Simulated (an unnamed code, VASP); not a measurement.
# Cross-check of TiO2 (Anatase) between VASP and the unnamed code, part 2 of 3

One calculation is typed for both programs; each brings its own data sets and cutoff. How far apart do they land? The cell is taken from a series of VASP runs on this material, whose earlier steps may have relaxed, scaled or displaced it; both programs get it as it stands.

VASP 6.6.1 and the unnamed code.

So far: Starting point; VASP: band structure, r2SCAN; the unnamed code: band structure, r2SCAN.

### Step 4. Comparison

Known differences besides the potentials themselves: VASP keeps PBE cores, the unnamed code makes them for the functional; the cutoff is 500 eV in the unnamed code and 460 eV in VASP. Total energies have different zeros and are not compared.

Compared:

```csv
quantity,unnamed code,VASP,difference
pressure (GPa),0.85,1.18,-0.33
pressure without the unnamed code's Pulay correction (GPa),0.75,1.18,-0.43
gap over the path points (eV),2.522,2.544,-0.022
```

Forces (eV/Å; atoms numbered as in POSCAR):

```csv
atom,"unnamed code x, y, z","VASP x, y, z"
Ti1,"0.000, 0.000, 0.000","0.000, 0.000, 0.000"
Ti2,"0.000, 0.000, 0.000","0.000, 0.000, 0.000"
O3,"0.000, 0.000, -0.102","0.000, 0.000, -0.130"
O4,"0.000, 0.000, -0.102","0.000, 0.000, -0.130"
O5,"0.000, 0.000, 0.102","0.000, 0.000, 0.130"
O6,"0.000, 0.000, 0.102","0.000, 0.000, 0.130"
```

Levels at points of the path, from each program's valence-band top (eV; 4 filled, then empty):

```csv
k (reciprocal lattice),unnamed code,VASP
0.000 0.000 0.000,-0.76 -0.76 -0.48 -0.48 2.52 3.26 4.44,-0.77 -0.77 -0.48 -0.48 2.54 3.29 4.46
0.000 0.000 0.214,-1.71 -1.12 -0.61 -0.26 3.37 3.54 3.80,-1.72 -1.12 -0.62 -0.26 3.40 3.54 3.82
0.000 0.000 0.429,-2.48 -1.58 -0.22 0.00 3.62 3.84 4.04,-2.50 -1.59 -0.23 0.00 3.64 3.86 4.06
-0.011 0.011 0.500,-2.06 -2.06 -0.05 -0.05 3.75 3.75 4.21,-2.08 -2.08 -0.05 -0.05 3.77 3.77 4.23
-0.045 0.045 0.500,-2.01 -2.01 -0.06 -0.06 3.74 3.74 4.19,-2.02 -2.02 -0.06 -0.06 3.76 3.76 4.21
-0.079 0.079 0.500,-1.91 -1.91 -0.09 -0.09 3.71 3.71 4.16,-1.92 -1.92 -0.09 -0.09 3.74 3.74 4.18
-0.139 0.139 0.440,-2.02 -1.35 -0.29 -0.18 3.61 3.65 4.02,-2.03 -1.36 -0.29 -0.18 3.63 3.67 4.04
-0.229 0.229 0.350,-1.22 -1.04 -0.76 -0.73 3.59 3.68 4.02,-1.23 -1.05 -0.77 -0.73 3.60 3.70 4.04
-0.290 0.290 0.290,-1.21 -0.96 -0.92 -0.82 3.63 3.90 3.98,-1.22 -0.97 -0.92 -0.83 3.65 3.93 3.99
-0.165 0.165 0.165,-1.55 -0.98 -0.83 -0.66 3.59 3.78 3.83,-1.56 -0.99 -0.85 -0.67 3.62 3.79 3.85
```

The forces differ by 13 meV/Å r.m.s., which is 21.5 % of the r.m.s. force of 0.06 eV/Å (both taken over all components). Among the levels compared at these points, filled levels agree within 17 meV and empty ones within 29 meV. The unnamed code's pressure holds a Pulay correction of 0.10 GPa; VASP's holds none.

### Step 5. Other set-ups

Further runs change the set-up of one program: the unnamed code's method, potentials or start, or VASP's data sets, cutoff or form of LDA. The table gives the unnamed code less VASP for each quantity, since a change that brings one quantity closer may part another.

```csv
run,r.m.s. force difference (meV/Å),pressure (GPa),gap over the path points (eV),pressure without the unnamed code's Pulay correction (GPa)
as above,13,-0.33,-0.022,-0.43
cores kept as stored,14,-0.39,-0.022,-0.49
The unnamed code's all-electron LAPW method,14,-0.45,-0.028,
The unnamed code's larger PAW set (cutoff 910 eV),14,-0.43,-0.029,
norm-conserving potentials (cutoff 1290 eV),16,-0.43,-0.019,
```

Wall times of the further runs, in the table's order: the unnamed code 10 s, the unnamed code 53 s, the unnamed code 21 s and the unnamed code 39 s, on 4 threads of Arm Neoverse V1, shared host.

### Step 6. The unnamed code: band structure, LDA, DFT+U

The same path points are solved in both programs, so levels can be compared one by one.

The cell is taken from a series of VASP runs on this material, whose earlier steps may have relaxed, scaled or displaced it; both programs get it as it stands.

The input, input.yaml:

```yaml
crystal:
  lattice:
    - [-1.8921, 1.8921, 4.7573]
    - [1.8921, -1.8921, 4.7573]
    - [1.8921, 1.8921, -4.7573]
  atoms:
    - { symbol: Ti, position: [0.75, 0.25, 0.5] }
    - { symbol: Ti, position: [0.0, 0.0, 0.0] }
    - { symbol: O, position: [0.7924867405, 0.7924867405, 0.0] }
    - { symbol: O, position: [0.5424867405, 0.0424867405, 0.5] }
    - { symbol: O, position: [0.9575132595, 0.4575132595, 0.5] }
    - { symbol: O, position: [0.2075132595, 0.2075132595, 0.0] }
hamiltonian:
  xc: lda
  pseudopotentials: { kind: paw }
  hubbard: { sites: [{ species: Ti, l: d, u_eff: 4.0 }] }
kpoints:
  mp_grid: { grid: [8, 8, 8] }
  band_path:
    path:
      - [0.0, 0.0, 0.0]
      - [0.0, 0.0, 0.21429]
      - [0.0, 0.0, 0.42857]
      - [-0.0113, 0.0113, 0.5]
      - [-0.0452, 0.0452, 0.5]
      - [-0.07909, 0.07909, 0.5]
      - [-0.13922, 0.13922, 0.43987]
      - [-0.22942, 0.22942, 0.34968]
      - [-0.28955, 0.28955, 0.28955]
      - [-0.16546, 0.16546, 0.16546]
      - [-0.04136, 0.04136, 0.04136]
      - [0.07143, 0.07143, -0.07143]
      - [0.28571, 0.28571, -0.28571]
      - [0.5, 0.5, -0.5]
      - [0.43987, 0.56013, -0.43987]
      - [0.34968, 0.65032, -0.34968]
      - [0.28955, 0.71045, -0.28955]
      - [0.16546, 0.62026, -0.16546]
      - [0.04136, 0.53006, -0.04136]
      - [0.03571, 0.46429, 0.03571]
      - [0.14286, 0.35714, 0.14286]
      - [0.25, 0.25, 0.25]
      - [0.32143, 0.32143, 0.15597]
      - [0.42857, 0.42857, 0.01493]
      - [0.5, 0.5, -0.07909]
      - [0.5, 0.5, -0.25948]
      - [0.5, 0.5, -0.43987]
      - [0.03571, 0.03571, 0.46429]
      - [0.14286, 0.14286, 0.35714]
      - [0.25, 0.25, 0.25]
    npoints: 1
scf:
  occupations: { method: gaussian, width: 0.03 }
  n_extra_bands: 9
output:
  forces: true
  stress: true
  eigenvalues: true
```

Run with:

```bash
$ dft run input.yaml --threads 4 --pin off --max-ram 9216MiB --backend cpu --events-out ev --progress --plain --runs-dir out
```

Numbers of over 12 decimals in the logs are rounded to 6 here.

The program printed:

```text
[...]
k-point 0: bands = [... 20 lower, 6.4789, 6.4789, 6.7693, 6.7693, 9.7854, 10.5047, 11.5301, 11.5301, ... 5 higher]
  k-point 1: bands = [... 20 lower, 6.1331, 6.1641, 6.4924, 6.9289, 10.3178, 10.5855, 10.9336, 11.3055, ... 5 higher]
  k-point 2: bands = [... 20 lower, 5.3068, 6.2738, 6.5886, 7.0139, 10.6291, 10.6583, 11.0760, 11.2346, ... 5 higher]
  k-point 58: bands = [... 20 lower, 5.9395, 5.9395, 7.1041, 7.1041, 10.1328, 10.1328, 11.4214, 11.4214, ... 5 higher]
Occupation matrices written to <dir>
[key lines of the parts left out:]
SCF converged after 8 iterations
Free energy (F): -7123.641427 eV
Fermi energy:    8.500665 eV
P = ⅓ Tr σ = -3.0387 GPa (-30.387 kbar)
```

Elapsed: 4.3 s, on 4 threads of Arm Neoverse V1, shared host; peak memory 0.48 GiB; 16 s of CPU time.

### Step 7. VASP: band structure, LDA, DFT+U

The same cell, functional (in two slightly different forms), mesh and smearing now go to VASP, with its own data sets and cutoff.

The input, INCAR:

```
SYSTEM = TiO2
PREC = Accurate
ENCUT = 460
EDIFF = 1E-06
NELM = 100
ISMEAR = 0
SIGMA = 0.03
LREAL = .FALSE.
ALGO = Normal
GGA = CA
NBANDS = 40
LDAU = .TRUE.
LDAUTYPE = 2
LDAUL = 2 -1
LDAUU = 4 0
LDAUJ = 0 0
LDAUPRINT = 1
LASPH = .TRUE.
LMAXMIX = 4
LORBIT = 11
LWAVE = .FALSE.
LCHARG = .FALSE.
KPAR = 8
```

The input, POSCAR:

```
TiO2
1.0
   -1.8921000000      1.8921000000      4.7573000000
    1.8921000000     -1.8921000000      4.7573000000
    1.8921000000      1.8921000000     -4.7573000000
Ti O
2 4
Direct
    0.7500000000      0.2500000000      0.5000000000
    0.0000000000      0.0000000000      0.0000000000
    0.7924867405      0.7924867405      0.0000000000
    0.5424867405      0.0424867405      0.5000000000
    0.9575132595      0.4575132595      0.5000000000
    0.2075132595      0.2075132595      0.0000000000
```

The input, KPOINTS:

```
Automatic mesh
0
Gamma
8 8 8
0 0 0
```

The input, KPOINTS_OPT:

```
Line mode
8
Line-mode
Reciprocal
  0.00000000   0.00000000   0.00000000 GAMMA
  0.00000000   0.00000000   0.50000000 X

  0.00000000   0.00000000   0.50000000 X
 -0.07909283   0.07909283   0.50000000 Y

 -0.07909283   0.07909283   0.50000000 Y
 -0.28954641   0.28954641   0.28954641 S

 -0.28954641   0.28954641   0.28954641 S
  0.00000000   0.00000000   0.00000000 GAMMA

  0.00000000   0.00000000   0.00000000 GAMMA
  0.50000000   0.50000000  -0.50000000 Z

  0.50000000   0.50000000  -0.50000000 Z
  0.28954641   0.71045359  -0.28954641 S1

  0.28954641   0.71045359  -0.28954641 S1
  0.00000000   0.50000000   0.00000000 N

  0.00000000   0.50000000   0.00000000 N
  0.25000000   0.25000000   0.25000000 P

  0.25000000   0.25000000   0.25000000 P
  0.50000000   0.50000000  -0.07909283 Y1

  0.50000000   0.50000000  -0.07909283 Y1
  0.50000000   0.50000000  -0.50000000 Z

  0.00000000   0.00000000   0.50000000 X
  0.25000000   0.25000000   0.25000000 P
```

Potentials, in the order of the species: Ti_sv and O (LDA family, release 64).

Run with:

```bash
$ mpirun -np 8 vasp_std
```

The program printed:

```text
[banner, memory and clock lines left out]
running    8 mpi-ranks, on    1 nodes
[...]
[... a notice as in an earlier step ...]

 LDA part: xc-table for (Slater(with rela. corr.)+CA(PZ))
 , standard interpolation
 POSCAR, INCAR and KPOINTS ok, starting setup
[...]
entering main loop
       N       E                     dE             d eps       ncg     rms          rms(c)
DAV:   1     0.596734273744E+03    0.59673E+03   -0.21353E+04  4720   0.128E+03
DAV:   2     0.712773401774E+01   -0.58961E+03   -0.53723E+03  4984   0.416E+02
DAV:   3    -0.676642181116E+02   -0.74792E+02   -0.73582E+02  6264   0.150E+02
DAV:   4    -0.717593970976E+02   -0.40952E+01   -0.40786E+01  6928   0.311E+01
[...]
DAV:  14    -0.532706853161E+02    0.13805E-04   -0.62308E-05  6336   0.529E-02    0.229E-02
DAV:  15    -0.532706789147E+02    0.64015E-05   -0.69128E-06  5504   0.407E-02    0.212E-03
DAV:  16    -0.532706790099E+02   -0.95250E-07   -0.16466E-06  4392   0.884E-03
   1 F= -.53270679E+02 E0= -.53270679E+02  d E =-.759009E-57
 Start KPOINTS_OPT (optional k-point list driver)
k-point batch [1-59\88]
       N       E                     dE             ncg
DAV:   1    -0.227882148904E+04   -0.65412E+05     4720
DAV:   2    -0.343053935431E+05   -0.32027E+05     4880
DAV:   3    -0.383053090899E+05   -0.39999E+04     6280
DAV:   4    -0.385750559934E+05   -0.26975E+03     6856
[...]
DAV:   8    -0.385844300524E+05   -0.60539E-04     5288
DAV:   9    -0.385844300540E+05   -0.15813E-05     3512
DAV:  10    -0.385844300541E+05   -0.16463E-06     3712
k-point batch [60-88\88]
       N       E                     dE             ncg
DAV:   1     0.250146738885E+05   -0.45977E+05     2320
DAV:   2     0.919706468614E+04   -0.15818E+05     2400
DAV:   3     0.723063949890E+04   -0.19664E+04     3144
DAV:   4     0.709973070305E+04   -0.13091E+03     3304
[...]
DAV:   8     0.709557577930E+04   -0.33982E-04     2448
DAV:   9     0.709557577792E+04   -0.13829E-05     1736
DAV:  10     0.709557577782E+04   -0.99109E-07     1808
```

OUTCAR, selected parts (step 7):

```text
  Total        0.5270671      0.5270671      0.6638409      0.0000000     -0.0000000      0.0000000
  in kB       12.3956077     12.3956077     15.6122637      0.0000000     -0.0000000      0.0000000
  external PRESSURE =      13.4678264 kB  Pullay stress =       0.0000000 kB

 POSITION                                       TOTAL-FORCE (eV/Angst)
 -----------------------------------------------------------------------------------
      0.00000      1.89210      2.37865         0.000000      0.000000     -0.000000
      0.00000      0.00000      0.00000         0.000000      0.000000     -0.000000
      0.00000      0.00000      7.54019        -0.000000      0.000000     -0.116225
      0.00000      1.89210      0.40424         0.000000     -0.000000     -0.116225
     -0.00000      1.89210      4.35306         0.000000     -0.000000      0.116225
      0.00000      0.00000      1.97441        -0.000000      0.000000      0.116225
 -----------------------------------------------------------------------------------
    total drift:                                0.000000      0.000000     -0.000000

  FREE ENERGIE OF THE ION-ELECTRON SYSTEM (eV)
  ---------------------------------------------------
  free  energy   TOTEN  =       -53.2706790099 eV

  energy  without entropy=      -53.2706790099  energy(sigma->0) =      -53.27067901

[... 2 parts as in an earlier step ...]

[... 1 further part left out ...]
[key lines of the parts left out:]
E-fermi :   3.6242
```

The run ends at a pressure of 1.35 GPa, with forces up to 0.12 eV/Å.

### Step 8. Comparison

What differs besides the data sets and the points named for the pairs above, as far as they apply: U acts on the PAW sphere in VASP and on atomic orbitals in the unnamed code, so only states and trends compare; the two LDA forms differ slightly; the cutoff is 420 eV in the unnamed code and 460 eV in VASP; VASP's log shows a relativistic correction to its local exchange, the unnamed code's none. Total energies have different zeros and are not compared.

The two programs side by side:

| quantity | unnamed code | VASP | difference |
| --- | --- | --- | --- |
| pressure (GPa) | -3.04 | 1.35 | -4.39 |
| pressure without the unnamed code's Pulay correction (GPa) | -3.99 | 1.35 | -5.34 |
| gap over the path points (eV) | 2.529 | 2.565 | -0.036 |

Forces (eV/Å; atoms numbered as in POSCAR):

```
atom       unnamed x, y, z          VASP x, y, z
 Ti1   0.000, 0.000, 0.000   0.000, 0.000, 0.000
 Ti2   0.000, 0.000, 0.000   0.000, 0.000, 0.000
  O3   0.000, 0.000, 0.071  0.000, 0.000, -0.116
  O4   0.000, 0.000, 0.071  0.000, 0.000, -0.116
  O5  0.000, 0.000, -0.071   0.000, 0.000, 0.116
  O6  0.000, 0.000, -0.071   0.000, 0.000, 0.116
```

Levels at points of the path, from each program's valence-band top (eV; 4 filled, then empty):

```
k (reciprocal lattice)                                 unnamed                                    VASP
     0.000 0.000 0.000  -0.78 -0.78 -0.49 -0.49 2.53 3.25 4.27  -0.76 -0.76 -0.48 -0.48 2.56 3.38 4.39
     0.000 0.000 0.214  -1.78 -1.10 -0.65 -0.26 3.36 3.40 3.69  -1.76 -1.11 -0.65 -0.26 3.45 3.52 3.84
     0.000 0.000 0.429   -2.46 -1.58 -0.23 0.00 3.58 3.76 3.95   -2.41 -1.60 -0.23 0.00 3.69 3.90 4.07
    -0.011 0.011 0.500  -2.05 -2.05 -0.05 -0.05 3.69 3.69 4.12  -2.09 -2.09 -0.05 -0.05 3.81 3.81 4.25
    -0.045 0.045 0.500  -2.00 -2.00 -0.07 -0.07 3.67 3.67 4.10  -2.03 -2.03 -0.07 -0.07 3.80 3.80 4.24
    -0.079 0.079 0.500  -1.90 -1.90 -0.09 -0.09 3.65 3.65 4.06  -1.93 -1.93 -0.09 -0.09 3.78 3.78 4.20
    -0.139 0.139 0.440  -2.00 -1.38 -0.30 -0.18 3.55 3.56 3.94  -2.02 -1.38 -0.30 -0.18 3.66 3.68 4.09
    -0.229 0.229 0.350  -1.31 -1.10 -0.78 -0.73 3.48 3.63 3.93  -1.28 -1.09 -0.77 -0.74 3.56 3.75 4.10
    -0.290 0.290 0.290  -1.28 -0.99 -0.92 -0.90 3.53 3.82 3.87  -1.27 -0.97 -0.93 -0.88 3.61 3.97 3.98
    -0.165 0.165 0.165  -1.56 -1.02 -0.89 -0.68 3.57 3.65 3.74  -1.57 -1.01 -0.87 -0.69 3.67 3.80 3.86
```

The forces differ by 88 meV/Å r.m.s., which is 161.1 % of the r.m.s. force of 0.05 eV/Å (both taken over all components). Among the levels compared at these points, filled levels agree within 52 meV and empty ones within 163 meV. The unnamed code's pressure holds a Pulay correction of 0.96 GPa; VASP's holds none.

### Step 9. VASP: band structure, r2SCAN, DFT+U

Levels along a path test the potential and the projectors away from the mesh points.

Changes to INCAR since step 7:

```diff
@@ -9,3 +9,4 @@
 ALGO = Normal
-GGA = CA
+METAGGA = R2SCAN
+LASPH = .TRUE.
 NBANDS = 40
@@ -14,6 +15,5 @@
 LDAUL = 2 -1
-LDAUU = 4 0
+LDAUU = 2 0
 LDAUJ = 0 0
 LDAUPRINT = 1
-LASPH = .TRUE.
 LMAXMIX = 4
```

POSCAR is that of step 7.

KPOINTS is that of step 7.

KPOINTS_OPT is that of step 7.

Potentials, in the order of the species: Ti_sv and O (PBE family, release 64).

Run with:

```bash
$ mpirun -np 8 vasp_std
```

The program printed:

```text
[banner, memory and clock lines left out]
running    8 mpi-ranks, on    1 nodes
[...]
[... a notice as in an earlier step ...]

 [... a notice as in an earlier step ...]

 LDA part: xc-table for (None), standard interpolation
 POSCAR, INCAR and KPOINTS ok, starting setup
[...]
entering main loop
       N       E                     dE             d eps       ncg     rms          rms(c)
DAV:   1     0.597667026761E+03    0.59767E+03   -0.21684E+04  4720   0.131E+03
DAV:   2    -0.152318512389E+02   -0.61290E+03   -0.55914E+03  4960   0.429E+02
DAV:   3    -0.950286660639E+02   -0.79797E+02   -0.78392E+02  6296   0.157E+02
DAV:   4    -0.998631020633E+02   -0.48344E+01   -0.48073E+01  7144   0.335E+01
[...]
DAV:  13    -0.671733404776E+02    0.17661E-03   -0.54442E-04  5752   0.251E-01    0.927E-03
DAV:  14    -0.671733449063E+02   -0.44286E-05   -0.32368E-05  5656   0.366E-02    0.665E-03
DAV:  15    -0.671733448730E+02    0.33220E-07   -0.11548E-06  4032   0.728E-03
   1 F= -.67173345E+02 E0= -.67173345E+02  d E =-.370241E-30
 Start KPOINTS_OPT (optional k-point list driver)
k-point batch [1-59\88]
       N       E                     dE             ncg
DAV:   1    -0.299436375906E+04   -0.66127E+05     4720
DAV:   2    -0.364755241115E+05   -0.33481E+05     4928
DAV:   3    -0.406872527119E+05   -0.42117E+04     6232
DAV:   4    -0.409762020060E+05   -0.28895E+03     6920
[...]
DAV:   8    -0.409868607452E+05   -0.98520E-04     5360
DAV:   9    -0.409868607480E+05   -0.27765E-05     3584
DAV:  10    -0.409868607482E+05   -0.18805E-06     3624
k-point batch [60-88\88]
       N       E                     dE             ncg
DAV:   1     0.246534365008E+05   -0.46338E+05     2320
DAV:   2     0.812559810706E+04   -0.16528E+05     2416
DAV:   3     0.605594359194E+04   -0.20697E+04     3152
DAV:   4     0.591474387112E+04   -0.14120E+03     3328
DAV:   5     0.591003853523E+04   -0.47053E+01     2880
DAV:   6     0.590997878601E+04   -0.59749E-01     3056
DAV:   7     0.590997765900E+04   -0.11270E-02     2864
DAV:   8     0.590997763008E+04   -0.28916E-04     2496
DAV:   9     0.590997762912E+04   -0.96534E-06     1744
```

From OUTCAR (step 9):

```text
  Total        1.9917126      1.9917126      2.4141487      0.0000000      0.0000000      0.0000000
  in kB       46.8412574     46.8412574     56.7761442      0.0000000      0.0000000      0.0000000
  external PRESSURE =      50.1528864 kB  Pullay stress =       0.0000000 kB

 POSITION                                       TOTAL-FORCE (eV/Angst)
 -----------------------------------------------------------------------------------
      0.00000      1.89210      2.37865        -0.000000     -0.000000     -0.000000
      0.00000      0.00000      0.00000        -0.000000     -0.000000      0.000000
      0.00000      0.00000      7.54019         0.000000      0.000000     -0.189534
      0.00000      1.89210      0.40424         0.000000      0.000000     -0.189534
     -0.00000      1.89210      4.35306        -0.000000     -0.000000      0.189534
      0.00000      0.00000      1.97441         0.000000      0.000000      0.189534
 -----------------------------------------------------------------------------------
    total drift:                                0.000000      0.000000     -0.000000

  FREE ENERGIE OF THE ION-ELECTRON SYSTEM (eV)
  ---------------------------------------------------
  free  energy   TOTEN  =       -67.1733448730 eV

  energy  without entropy=      -67.1733448730  energy(sigma->0) =      -67.17334487

[... 2 parts as in an earlier step ...]

[... 1 further part left out ...]
[key lines of the parts left out:]
E-fermi :   3.3553
```

The run ends at a pressure of 5.02 GPa, with forces up to 0.19 eV/Å.

(Part 2 of 3 ends here.)

[Lines on the potential files, build, host, timing and source positions are cut from VASP's logs without a mark.]

[Logs are printed without paths, hosts, clocks, repeated set-up lines and the standing remarks that a program may print on its own settings, such as how far it seeks lower states.]

[Hosts, paths, dates, database ids (printed as entryN), source tags and the programs' standing remarks are cut or masked in the printed files.]
